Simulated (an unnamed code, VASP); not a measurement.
**PtSe2 (Sudovikovite) in two plane-wave programs**

Aim: how closely do two programs agree when they are given the same cell, functional and k mesh? Of the first pair: The structure shown is the end of the unnamed-code relaxation below.

Method: plane waves, with VASP 6.6.1 beside it; PBEsol with D3(BJ), in the unnamed code.

**1. The structure**

It takes space group P-3m1 (No. 164, trigonal). Conventional cell: a = 3.756 Å, b = 3.756 Å, c = 4.773 Å, α = 90.00°, β = 90.00°, γ = 120.00°. Nearest to Se lie 3 Pt at 2.51 Å. Nearest to Pt lie 6 Se at 2.51 Å. Farther neighbours and most contacts between anions are not listed.

**2. The unnamed code: relaxation, PBEsol with D3(BJ)**

The unnamed code runs on its PAW soft_1 files.

This run makes the geometry at which the two programs are then compared.

Input file input.yaml:

```yaml
crystal:
  lattice:
    - [3.7726149266, 0.0, 0.0]
    - [-1.8863074633, 3.2671803651, 0.0]
    - [0.0, 0.0, 4.7301008606]
  atoms:
    - { symbol: Se, position: [0.3333333333, 0.6666666667, 0.268684433] }
    - { symbol: Se, position: [0.6666666667, 0.3333333333, 0.731315567] }
    - { symbol: Pt, position: [0.0, 0.0, 0.0] }
kpoints:
  mp_grid: { grid: [15, 15, 8] }
hamiltonian:
  xc: pbesol
  dispersion: d3bj
  pseudopotentials: { kind: paw, paw: { folder: soft_1 }, xc_functional: pbe }
scf:
  occupations: { method: methfessel_paxton, width: 0.2 }
output:
  forces: true
  stress: true
  eigenvalues: true
relax:
  adjacent_minimum: "off"
  f_tol: 0.001
  max_steps: 60
  cell: { stress_tol: 0.01, fix: [volume] }
```

Command:

```sh
$ dft run input.yaml --threads 4 --pin off --max-ram 10240MiB --backend cpu --events-out ev --progress --plain --runs-dir out
```

Numbers of over 12 decimals in the logs are rounded to 6 here.

Log:

```text
Engine: dft, aarch64-unknown-linux-gnu
Pseudopotentials: kind: paw
Pseudopotential: Se, paw, valence charge 16, recommended cutoff 420 eV (normal), soft_1/Se.paw
Pseudopotential: Pt, paw, valence charge 18, recommended cutoff 420 eV (normal), soft_1/Pt.paw
Functional definition: PBEsol
  exchange = pbesol_x
  correlation = pbesol_c
Crystal: 3 atoms, lattice volume = 58.302 Å³
Basis set: ecut = 420 eV, 1119 PW (Γ), exchange–correlation on 54×54×64 points (8 copies of the dense FFT grid, shifted against one another)
Bands: 30, of which v1, the nominal top of the filled ones, is band 25 counted from 1 (24 counted from 0)
Symmetry: 12 space group operations
Space group: P-3m1 (ITA 164), of the structure as read, at distance tolerance 3.9e-5 Å
k-points: 192 of 1800
Non-local potential: Se, projectors of the file, l = 0: 2, l = 1: 2, l = 2: 3, l = 3: 1
Non-local potential: Pt, projectors of the file, l = 0: 3, l = 1: 2, l = 2: 2, l = 3: 1
PAW form: soft (Blöchl's): semilocal exchange-correlation on the pseudo side does not see the compensation charge
PAW frozen core: Se, regenerated for the run's functional, and the local potential with it (the file was generated under x = pbe(κ = 0.804, μ = 0.219515), c = pbe(β = 0.066725))
PAW frozen core: Pt, regenerated for the run's functional, and the local potential with it (the file was generated under x = pbe(κ = 0.804, μ = 0.219515), c = pbe(β = 0.066725))
PAW one-centre angular grid: Se, 590 points (default); XC on 64 Gauss nodes
PAW one-centre angular grid: Pt, 590 points (default); XC on 64 Gauss nodes
Initial density: superposition of atomic densities (chi_scale 0.1, normalization cell, long waves kept (reshape's long-wave potential 0.01 eV rms))
Initial wavefunctions: pseudopotential atomic-orbital guess
Functional: x = pbesol(κ = 0.804, μ = 0.123457), c = pbesol(β = 0.046)
SCF iter   1: F=—  HF=-23236.597269 eV  |F-HF|=—  |Δ(HF+E_count)|=         —  Δρ=4.99e-2  dr2=7.46e-1  ethr=3.10e-3  ⟨swp⟩=4.9  Hψ=20807  notcnv=0
preconditioner: auto → Kerker (q_TF=auto, 2.659 Å⁻¹)  [metal: Δε(μ)=0.014 eV  Ē_g=10.084 eV  σ=0.200 eV  W_gap=0.06  n_scr=22 (ndim 8)  ℏωp=22.8 eV  f_vac=0.005  D(μ)=0.57/eV (n_scr^D=0)]
SCF iter   2: F=—  HF=-23236.443936 eV  |F-HF|=—  |Δ(HF+E_count)|=   1.53e-1  S|Δr|=    0.00e0  Δρ=2.51e-2  dr2=2.25e-1  ethr=1.49e-3  ⟨swp⟩=2.0  Hψ=8117  notcnv=0  defer=65
SCF iter   3: F=—  HF=-23236.389663 eV  |F-HF|=—  |Δ(HF+E_count)|=   5.43e-2  S|Δr|=    0.00e0  Δρ=8.32e-3  dr2=3.55e-2  ethr=4.50e-4  ⟨swp⟩=2.0  Hψ=6738  notcnv=0  defer=65
SCF iter   4: F=—  HF=-23236.381144 eV  |F-HF|=—  |Δ(HF+E_count)|=   8.52e-3  S|Δr|=    0.00e0  Δρ=1.44e-3  dr2=2.79e-3  ethr=7.09e-5  ⟨swp⟩=3.0  Hψ=10815  notcnv=0  defer=65
SCF iter   5: F=—  HF=-23236.380799 eV  |F-HF|=—  |Δ(HF+E_count)|=   3.45e-4  S|Δr|=    0.00e0  Δρ=7.53e-4  dr2=6.49e-4  ethr=5.59e-6  ⟨swp⟩=2.0  Hψ=9722  notcnv=0  defer=65
SCF iter   6: F=—  HF=-23236.380558 eV  |F-HF|=—  |Δ(HF+E_count)|=   2.41e-4  S|Δr|=    0.00e0  Δρ=2.73e-4  dr2=8.27e-5  ethr=1.30e-6  ⟨swp⟩=2.0  Hψ=9730  notcnv=0  defer=65
SCF iter   7: F=—  HF=-23236.380555 eV  |F-HF|=—  |Δ(HF+E_count)|=   3.29e-6  S|Δr|=    0.00e0  Δρ=5.88e-5  dr2=3.01e-6  ethr=1.65e-7  ⟨swp⟩=2.0  Hψ=7582  notcnv=0  defer=65
SCF iter   8: F=—  HF=-23236.380555 eV  |F-HF|=—  |Δ(HF+E_count)|=   4.80e-8  S|Δr|=    0.00e0  Δρ=2.63e-5  dr2=6.15e-7  ethr=6.02e-9  ⟨swp⟩=2.0  Hψ=9856  notcnv=0  defer=65
SCF iter   9: F=-23236.380555 eV  HF=-23236.380555 eV  |F-HF|=1.06e-8  |Δ(HF+E_count)|=   4.43e-8  S|Δr|=    0.00e0  Δρ=9.90e-6  dr2=6.76e-8  ethr=2.00e-10  ⟨swp⟩=4.8  Hψ=25093  notcnv=0
SCF 1 converged in 9 iterations: F = -23236.380555 eV  dr2 = 6.76e-8
  greatest PAW one-centre occupation: 1.000 electrons in one spin orbital (limit 2), on the Pt atom at site 2 (counted from 0), in its partial waves of l = 0
relax step   1: F+E_penalty+E_count = -23236.38055478 eV  Δ(F+E_penalty+E_count) = +0.000e0 eV  max|allowed force component| = 1.960e-1 eV/Å  Δτ_max = 0.0000 Å  P = -4.061 GPa  Ω = 58.302 Å³  fix = [volume]  reactions: volume -4.061 GPa  (9 SCF iters, dr2 threshold 1.00e-7 eV, accepted)
[...]
relax step   2: F+E_penalty+E_count = -23236.38260454 eV  Δ(F+E_penalty+E_count) = -2.050e-3 eV  max|allowed force component| = 1.836e-1 eV/Å  Δτ_max = 0.0313 Å  P = -1.891 GPa  Ω = 58.302 Å³  fix = [volume]  reactions: volume -1.891 GPa  (6 SCF iters, dr2 threshold 3.00e-7 eV, accepted)
[...]
relax step   3: F+E_penalty+E_count = -23236.38530380 eV  Δ(F+E_penalty+E_count) = -2.699e-3 eV  max|allowed force component| = 2.067e-3 eV/Å  Δτ_max = 0.0146 Å  P = -2.734 GPa  Ω = 58.302 Å³  energy of the carried Pulay correction = +1.010e-17 eV  fix = [volume]  reactions: volume -2.734 GPa  (5 SCF iters, dr2 threshold 3.00e-7 eV, accepted)
[...]
relax step   4: F+E_penalty+E_count = -23236.38530660 eV  Δ(F+E_penalty+E_count) = -2.794e-6 eV  max|allowed force component| = 8.246e-5 eV/Å  Δτ_max = 0.0002 Å  P = -2.709 GPa  Ω = 58.302 Å³  fix = [volume]  reactions: volume -2.709 GPa  (4 SCF iters, dr2 threshold 1.57e-9 eV, accepted)
[...]
relax step   5: F+E_penalty+E_count = -23236.38528834 eV  Δ(F+E_penalty+E_count) = +1.826e-5 eV  max|allowed force component| = 5.746e-5 eV/Å  Δτ_max = 0.0000 Å  P = -2.708 GPa  Ω = 58.302 Å³  fix = [volume]  reactions: volume -2.708 GPa  stress off target by 5.32e-4 GPa on what of the cell is left free  SCF on the basis re-selected at this cell (its energy is not comparable with the rows above)  (6 SCF iters)
basis re-selected at this cell: Δ(F+E_penalty+E_count) = +1.826e-5 eV, ΔP = +0.001 GPa vs the last step (what re-selecting the basis moved, of the pressure what is left beyond the Pulay correction that the steps carried, after the strain that the cell walked since its last selection, with what the two solves' SCF thresholds leave and, on support functions, any second-order correction that the steps lacked; it is no m [...]
SCF converged after 6 iterations
Stability not checked: this state was not tested for a lower state beside it, because cold or Methfessel-Paxton smearing, or corrected tetrahedra, fill the levels in a way that the test cannot read (fill_not_monotonic; see scf.lower_state_search)
Free energy (F): -23236.385288 eV
Harris-Foulkes:  -23236.385288 eV  (|F-HF|=0.00e0)
Internal energy: -23236.386656 eV  (E = F + TS)
E sigma→0 (E₀):  -23236.385630 eV
Entropy (-TS):   0.001368 eV (0.456 meV/atom)
Fermi energy:    13.524354 eV
--- Per-component energies (eV) ---
  E_band       = -946.241739
  E_kinetic    = 818.454572
  E_local      = -6827.864522  (includes V_loc(G=0)·N_el)
  E_nonlocal   = -497.244904
  E_hartree    = 3356.656046
  E_xc         = -400.721432
  E_vxc        = -452.387499  (∫ρ·V_xc dr)
  E_paw        = -13519.401270  (= ΣΔE_a)
  E_vpaw       = -700.511848  (= ΣTr[D̂ρ^β])
  E_aug_tail   = 0.000376  (compensation charges beyond the density's cutoff)
  E_ewald      = -6167.231753
  E_disp       = -1.337705  (pairwise vdW)
  E_core_change = 2.303935  (= ΣΔE_core)
  E_smearing   = 0.001368  (= −TS)
  E_closure    = -0.000000  (closes the sum)
  Σ components = -23236.385288   (vs F -23236.385288, Δ=0.00e0)
--- Forces (eV/Å), atoms counted from 1 ---
  atom   1  Se     0.00000000     0.00000000    -0.00005746
  atom   2  Se    -0.00000000    -0.00000000     0.00005746
  atom   3  Pt     0.00000000     0.00000000     0.00000000
  max |Σ_I F_I| component: 5.78e-19 eV/Å
--- Stress (GPa, compression-positive) ---
       -2.708257      -0.000000      -0.000000
       -0.000000      -2.708257      -0.000000
       -0.000000      -0.000000      -2.707459
  P = ⅓ Tr σ = -2.7080 GPa (-27.080 kbar)
--- Band table (eV; the first three rows and the last of 192) ---
  k-point 0: bands = [... 21 lower, 11.0536, 12.5136, 12.5136, 14.3815, 14.6293, 14.6293, 16.7009, 17.6724, ... 1 higher]
  k-point 1: bands = [... 21 lower, 11.0432, 12.3797, 12.3797, 13.8989, 14.8285, 14.8285, 16.8761, 18.1348, ... 1 higher]
  k-point 2: bands = [... 21 lower, 10.9904, 12.1065, 12.1065, 12.9492, 15.2832, 15.2832, 17.3857, 19.0101, ... 1 higher]
  k-point 191: bands = [... 21 lower, 9.1794, 10.0266, 11.0206, 11.0206, 15.9603, 15.9603, 20.2224, 21.0301, ... 1 higher]
--- Relaxed structure (4 steps of the walk, 4 accepted, 1 SCFs on fresh bases) ---
  F+E_penalty+E_count = -23236.38528834 eV   max|allowed force component| = 5.746e-5 eV/Å   (the final SCF, on the basis selected at the relaxed cell)
  cell:  # Å, volume = 58.3023 Å³
    - [3.755767, 0, 0]
    - [-1.877883, 3.252589, 0]
    - [0, 0, 4.772634]
  atoms:
    - { symbol: Se, position: [0.333333, 0.666667, 0.265109] }
    - { symbol: Se, position: [0.666667, 0.333333, 0.734891] }
    - { symbol: Pt, position: [0, 0, 1.222471096706355e-19] }
```

The job ended after 22 s (4 threads of Arm Neoverse V1, shared host; peak memory 0.57 GiB).

**3. VASP: single point, PBEsol with D3(BJ), cell relaxed in part, pair 1**

The same cell, functional, mesh and smearing now go to VASP, with its own data sets.

Lines of VASP's logs that name or quote its potential files are left out.

Input file INCAR:

```
SYSTEM = PtSe2
PREC = Accurate
ENCUT = 500
EDIFF = 1E-06
NELM = 120
ISMEAR = 1
SIGMA = 0.2
LREAL = .FALSE.
ALGO = Normal
GGA = PS
IVDW = 12
NBANDS = 17
LASPH = .TRUE.
LORBIT = 11
LWAVE = .FALSE.
LCHARG = .FALSE.
ISIF = 2
GGA_COMPAT = .FALSE.
KPAR = 2
```

Input file POSCAR:

```
PtSe2
1.0
    3.7557665988      0.0000000000      0.0000000000
   -1.8778832994      3.2525892853      0.0000000000
    0.0000000000      0.0000000000      4.7726344108
Se Pt
2 1
Direct
    0.3333333333      0.6666666667      0.2651092455
    0.6666666667      0.3333333333      0.7348907545
    0.0000000000      0.0000000000      0.0000000000
```

Input file KPOINTS:

```
Automatic mesh
0
Gamma
15 15 8
0 0 0
```

Potentials, in the order of the species: Se and Pt (PBE family, release 64).

Command:

```sh
$ mpirun -np 2 vasp_std
```

Log:

```text
[banner, memory and clock lines left out]
running    2 mpi-ranks, on    1 nodes
 distrk:  each k-point on    1 cores,    2 groups
 distr:  one band on    1 cores,    1 groups

 POSCAR found type information on POSCAR SePt
 POSCAR found :  2 types and       3 ions
|                                                                             |
|               ----> ADVICE to this user running VASP <----                  |
|                                                                             |
|     You enforced a specific xc type in the INCAR file but a different       |
|     [... a line on the potential file left out ...]
|     I HOPE YOU KNOW WHAT YOU ARE DOING!                                     |
|                                                                             |

 LDA part: xc-table for (Slater+PW92), standard interpolation
 POSCAR, INCAR and KPOINTS ok, starting setup
 FFT: planning ... GRIDC
 FFT: planning ... GRID_SOFT
 FFT: planning ... GRID
 WAVECAR not read
 entering main loop
       N       E                     dE             d eps       ncg     rms          rms(c)
DAV:   1     0.107051689793E+03    0.10705E+03   -0.99145E+03  6576   0.111E+03
DAV:   2    -0.119785176371E+02   -0.11903E+03   -0.11564E+03  8196   0.216E+02
DAV:   3    -0.166808168058E+02   -0.47023E+01   -0.46631E+01  7948   0.439E+01
DAV:   4    -0.167149088894E+02   -0.34092E-01   -0.34080E-01  8283   0.402E+00
DAV:   5    -0.167152373984E+02   -0.32851E-03   -0.32849E-03  8145   0.376E-01    0.128E+01
DAV:   6    -0.161455691483E+02    0.56967E+00   -0.47741E+00  6658   0.196E+01    0.787E+00
DAV:   7    -0.159277361883E+02    0.21783E+00   -0.88671E-01  6676   0.945E+00    0.388E+00
DAV:   8    -0.159044656942E+02    0.23270E-01   -0.61214E-02  7118   0.170E+00    0.830E-01
DAV:   9    -0.159014545181E+02    0.30112E-02   -0.74918E-03  7396   0.829E-01    0.201E-01
DAV:  10    -0.159014640921E+02   -0.95740E-05   -0.11577E-03  7509   0.214E-01    0.354E-02
DAV:  11    -0.159014629137E+02    0.11784E-05   -0.44533E-05  8437   0.550E-02    0.235E-02
DAV:  12    -0.159014625138E+02    0.39994E-06   -0.31374E-06  7103   0.132E-02
   1 F= -.17238795E+02 E0= -.17239227E+02  d E =0.129762E-02
```

Parts of OUTCAR (step 3):

```text
ion  position               nearest neighbor table
   1  0.333  0.667  0.265-   3 2.51   3 2.51   3 2.51
   2  0.667  0.333  0.735-   3 2.51   3 2.51   3 2.51
   3  0.000  0.000  0.000-   1 2.51   2 2.51   2 2.51   1 2.51   2 2.51   1 2.51

  LATTYP: Found a hexagonal cell.
 ALAT       =     3.7557665988
 C/A-ratio  =     1.2707484039

 Subroutine GETGRP returns: Found 12 space group operations
 (whereof 12 operations were pure point group operations)

The static configuration has the point symmetry D_3d.

 Found    192 irreducible k-points:

   k-points           NKPTS =    192   k-points in BZ     NKDIM =    192   number of bands    NBANDS=     17

   dimension x,y,z NGX =    28 NGY =   28 NGZ =   36
   dimension x,y,z NGXF=    56 NGYF=   56 NGZF=   72

   ENCUT  =  500.0 eV  36.75 Ry    6.06 a.u.   6.85  6.85  8.70*2*pi/ulx,y,z

   NELECT =      22.0000    total number of electrons

 k-points in reciprocal lattice and weights: Automatic mesh
   0.00000000  0.00000000  0.00000000       0.001
   0.06666667  0.00000000  0.00000000       0.003
   0.13333333  0.00000000  0.00000000       0.003
   0.20000000  0.00000000  0.00000000       0.003
   0.26666667  0.00000000  0.00000000       0.003
   0.33333333  0.00000000  0.00000000       0.003
   0.40000000  0.00000000  0.00000000       0.003
   0.46666667  0.00000000  0.00000000       0.003
   0.06666667  0.06666667  0.00000000       0.003
[...]
0.33333333  0.26666667  0.50000000       0.007
   0.33333333  0.33333333  0.50000000       0.001

 average (electrostatic) potential at core
       1 -52.2885       2 -52.2885       3 -68.0022

 E-fermi :   6.8060

 k-point     1 :       0.0000    0.0000    0.0000
  band No.  band energies     occupation
    ...
      6       2.9437      2.00000
      7       2.9437      2.00000
      8       4.3381      2.00000
      9       5.7993      2.00000
     10       5.7993      2.00000
     11       7.6730     -0.00000
     12       7.9136     -0.00000
     13       7.9136     -0.00000
     14       9.9786     -0.00000
     15      10.9590      0.00000
    ...

 k-point     2 :       0.0667    0.0000    0.0000
  band No.  band energies     occupation
    ...
      6       2.8789      2.00000
      7       2.9073      2.00000
      8       4.2287      2.00000
      9       5.5683      2.00000
     10       5.7161      2.00000
     11       7.1663     -0.02873
     12       7.9831     -0.00000
     13       8.2482     -0.00000
     14      10.3368     -0.00000
     15      11.2621      0.00000
    ...

 k-point     3 :       0.1333    0.0000    0.0000
  band No.  band energies     occupation
    ...
      7       2.8137      2.00000
      8       3.8978      2.00000
      9       5.1633      2.00000
     10       5.4821      2.00000
     11       6.5359      2.06684
     12       8.1779     -0.00000
     13       8.4664     -0.00000
     14      11.0787      0.00000
     15      11.9771      0.00000
     16      13.5176      0.00000
    ...

 Edisp (eV)   -1.33733

  Total      -0.94437    -0.94437    -0.95525     0.00000     0.00000     0.00000
  in kB     -25.95184   -25.95184   -26.25070     0.00000     0.00000     0.00000
  external pressure =      -26.05 kB  Pullay stress =        0.00 kB

  energy-cutoff  :      500.00
  volume of cell :       58.30
      direct lattice vectors                 reciprocal lattice vectors
     3.755766599  0.000000000  0.000000000     0.266257227  0.153723682  0.000000000
    -1.877883299  3.252589285  0.000000000     0.000000000  0.307447363  0.000000000
     0.000000000  0.000000000  4.772634411     0.000000000  0.000000000  0.209527886

 POSITION                                       TOTAL-FORCE (eV/Angst)
 -----------------------------------------------------------------------------------
     -0.00000      2.16839      1.26527        -0.000000      0.000000      0.014383
      1.87788      1.08420      3.50736         0.000000     -0.000000     -0.014383
      0.00000      0.00000      0.00000         0.000000      0.000000      0.000000
 -----------------------------------------------------------------------------------
    total drift:                                0.000000     -0.000000      0.000000

  FREE ENERGIE OF THE ION-ELECTRON SYSTEM (eV)
  ---------------------------------------------------
  free  energy   TOTEN  =       -17.2387946455 eV

  energy  without entropy=      -17.2400922678  energy(sigma->0) =      -17.23922719

 total charge
# of ion       s       p       d       tot
------------------------------------------
    1        1.489   2.211   0.075   3.774
    2        1.489   2.211   0.075   3.774
    3        0.678   0.693   8.042   9.413
--------------------------------------------------
tot          3.655   5.115   8.191  16.961

[... 3 further parts left out ...]
```

The run ends at a pressure of -2.61 GPa, with forces up to 0.014 eV/Å.

**4. Comparison**

Known differences besides the potentials themselves: the data sets hold 50 valence electrons in the unnamed code (on its PAW soft_1 files) and 22 in VASP; the cutoff is 420 eV in the unnamed code and 500 eV in VASP; the unnamed code makes its cores anew for this functional, VASP keeps those of its PBE data sets; the unnamed code's pressure holds a Pulay correction, VASP's none. Total energies have different zeros and are not compared.

Both answers:

| quantity | unnamed code | VASP | difference |
| --- | --- | --- | --- |
| pressure (GPa) | -2.71 | -2.61 | -0.10 |

The largest component of a force difference here is 14 meV/Å.

**5. The unnamed code: relaxation, PBEsol with D3(BJ)**

The two programs are compared at the cell with which this relaxation starts, whose forces are those of its first step. The cell compared in this pair holds 59.42 Å³, against 58.30 Å³ for the pair before.

The structure compared here is the start of the unnamed-code relaxation; VASP solves that cell, so the two are compared at the walk's first step.

input.yaml, the sections that differ from step 2:

```yaml
crystal:
  lattice:
    - [3.7796893241, 0.0, 0.0]
    - [-1.889844662, 3.2733069731, 0.0]
    - [0.0, 0.0, 4.8030341757]
  atoms:
    - { symbol: Se, position: [0.3333333333, 0.6666666667, 0.2651092455] }
    - { symbol: Se, position: [0.6666666667, 0.3333333333, 0.7348907545] }
    - { symbol: Pt, position: [0.0, 0.0, 0.0] }
# kpoints, hamiltonian, scf, output, relax: as in step 2
```

Command:

```sh
$ dft run input.yaml --threads 4 --pin off --max-ram 10240MiB --backend cpu --events-out ev --progress --plain --runs-dir out
```

Log:

```text
[...]
Crystal: 3 atoms, lattice volume = 59.424 Å³
Basis set: ecut = 420 eV, 1193 PW (Γ), exchange–correlation on 54×54×72 points (8 copies of the dense FFT grid, shifted against one another)
Bands: 30, of which v1, the nominal top of the filled ones, is band 25 counted from 1 (24 counted from 0)
Symmetry: 12 space group operations
[...]
k-points: 192 of 1800
[...]
--- Relaxed structure (4 steps of the walk, 4 accepted, 1 SCFs on fresh bases) ---
[...]
cell:  # Å, volume = 59.4235 Å³
    - [3.761381, -2.872774260779606e-11, 1.1792340701130592e-18]
    - [-1.880691, 3.257452, 0]
    - [1.4985098123804488e-18, 8.651650435459212e-19, 4.849904]
  atoms:
    - { symbol: Se, position: [0.333333, 0.666667, 0.261333] }
    - { symbol: Se, position: [0.666667, 0.333333, 0.738667] }
    - { symbol: Pt, position: [0, 0, 4.815632264991428e-19] }
[key lines of the parts left out:]
SCF converged after 6 iterations
Free energy (F): -23236.362963 eV
Fermi energy:    13.171591 eV
P = ⅓ Tr σ = -3.6337 GPa (-36.337 kbar)
```

The job ended after 23 s (4 threads of Arm Neoverse V1, shared host; peak memory 0.58 GiB).

[end of part 1 of 2]

[Lines on the potential files, build, host, timing and source positions are cut from VASP's logs without a mark.]

[Logs are printed without paths, hosts, clocks, repeated set-up lines and the standing remarks that a program may print on its own settings, such as how far it seeks lower states.]

[Hosts, paths, dates, database ids (printed as entryN), source tags and the programs' standing remarks are cut or masked in the printed files.]

[VASP runs that did not converge can be left out without a line of their own.]
